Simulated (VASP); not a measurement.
Computed with HSE06 screened hybrid, VASP's PBE PAW potentials (set 64) (plane waves; VASP). For the first row: Settings: 520 eV cut-off, 6×6×6 Γ-centred mesh, Gaussian smearing of 0.050 eV, potentials Cd Se.

```tsv
system	energy (eV/atom)
CdSe (zinc blende)	-3.4334
Cd atom	-0.0628
Se atom	-2.0594
```

Atoms are spin-polarised in a large box without symmetry, with the spin fixed by Hund's rule, and may not be in the lowest state of each functional; no zero-point energy is added.

Question: What is the cohesive energy per atom of CdSe?

Answer: The references average (1×(-0.0628) + 1×(-2.0594))/2 = -1.0611 eV, so the cohesive energy is -1.0611 − (-3.4334) = 2.372 eV/atom. Measured: 2.463 eV/atom (as given by A. S. Verma et al., Pramana (2010), arXiv:1001.1248).

The cell's shape comes from a PBE relaxation.
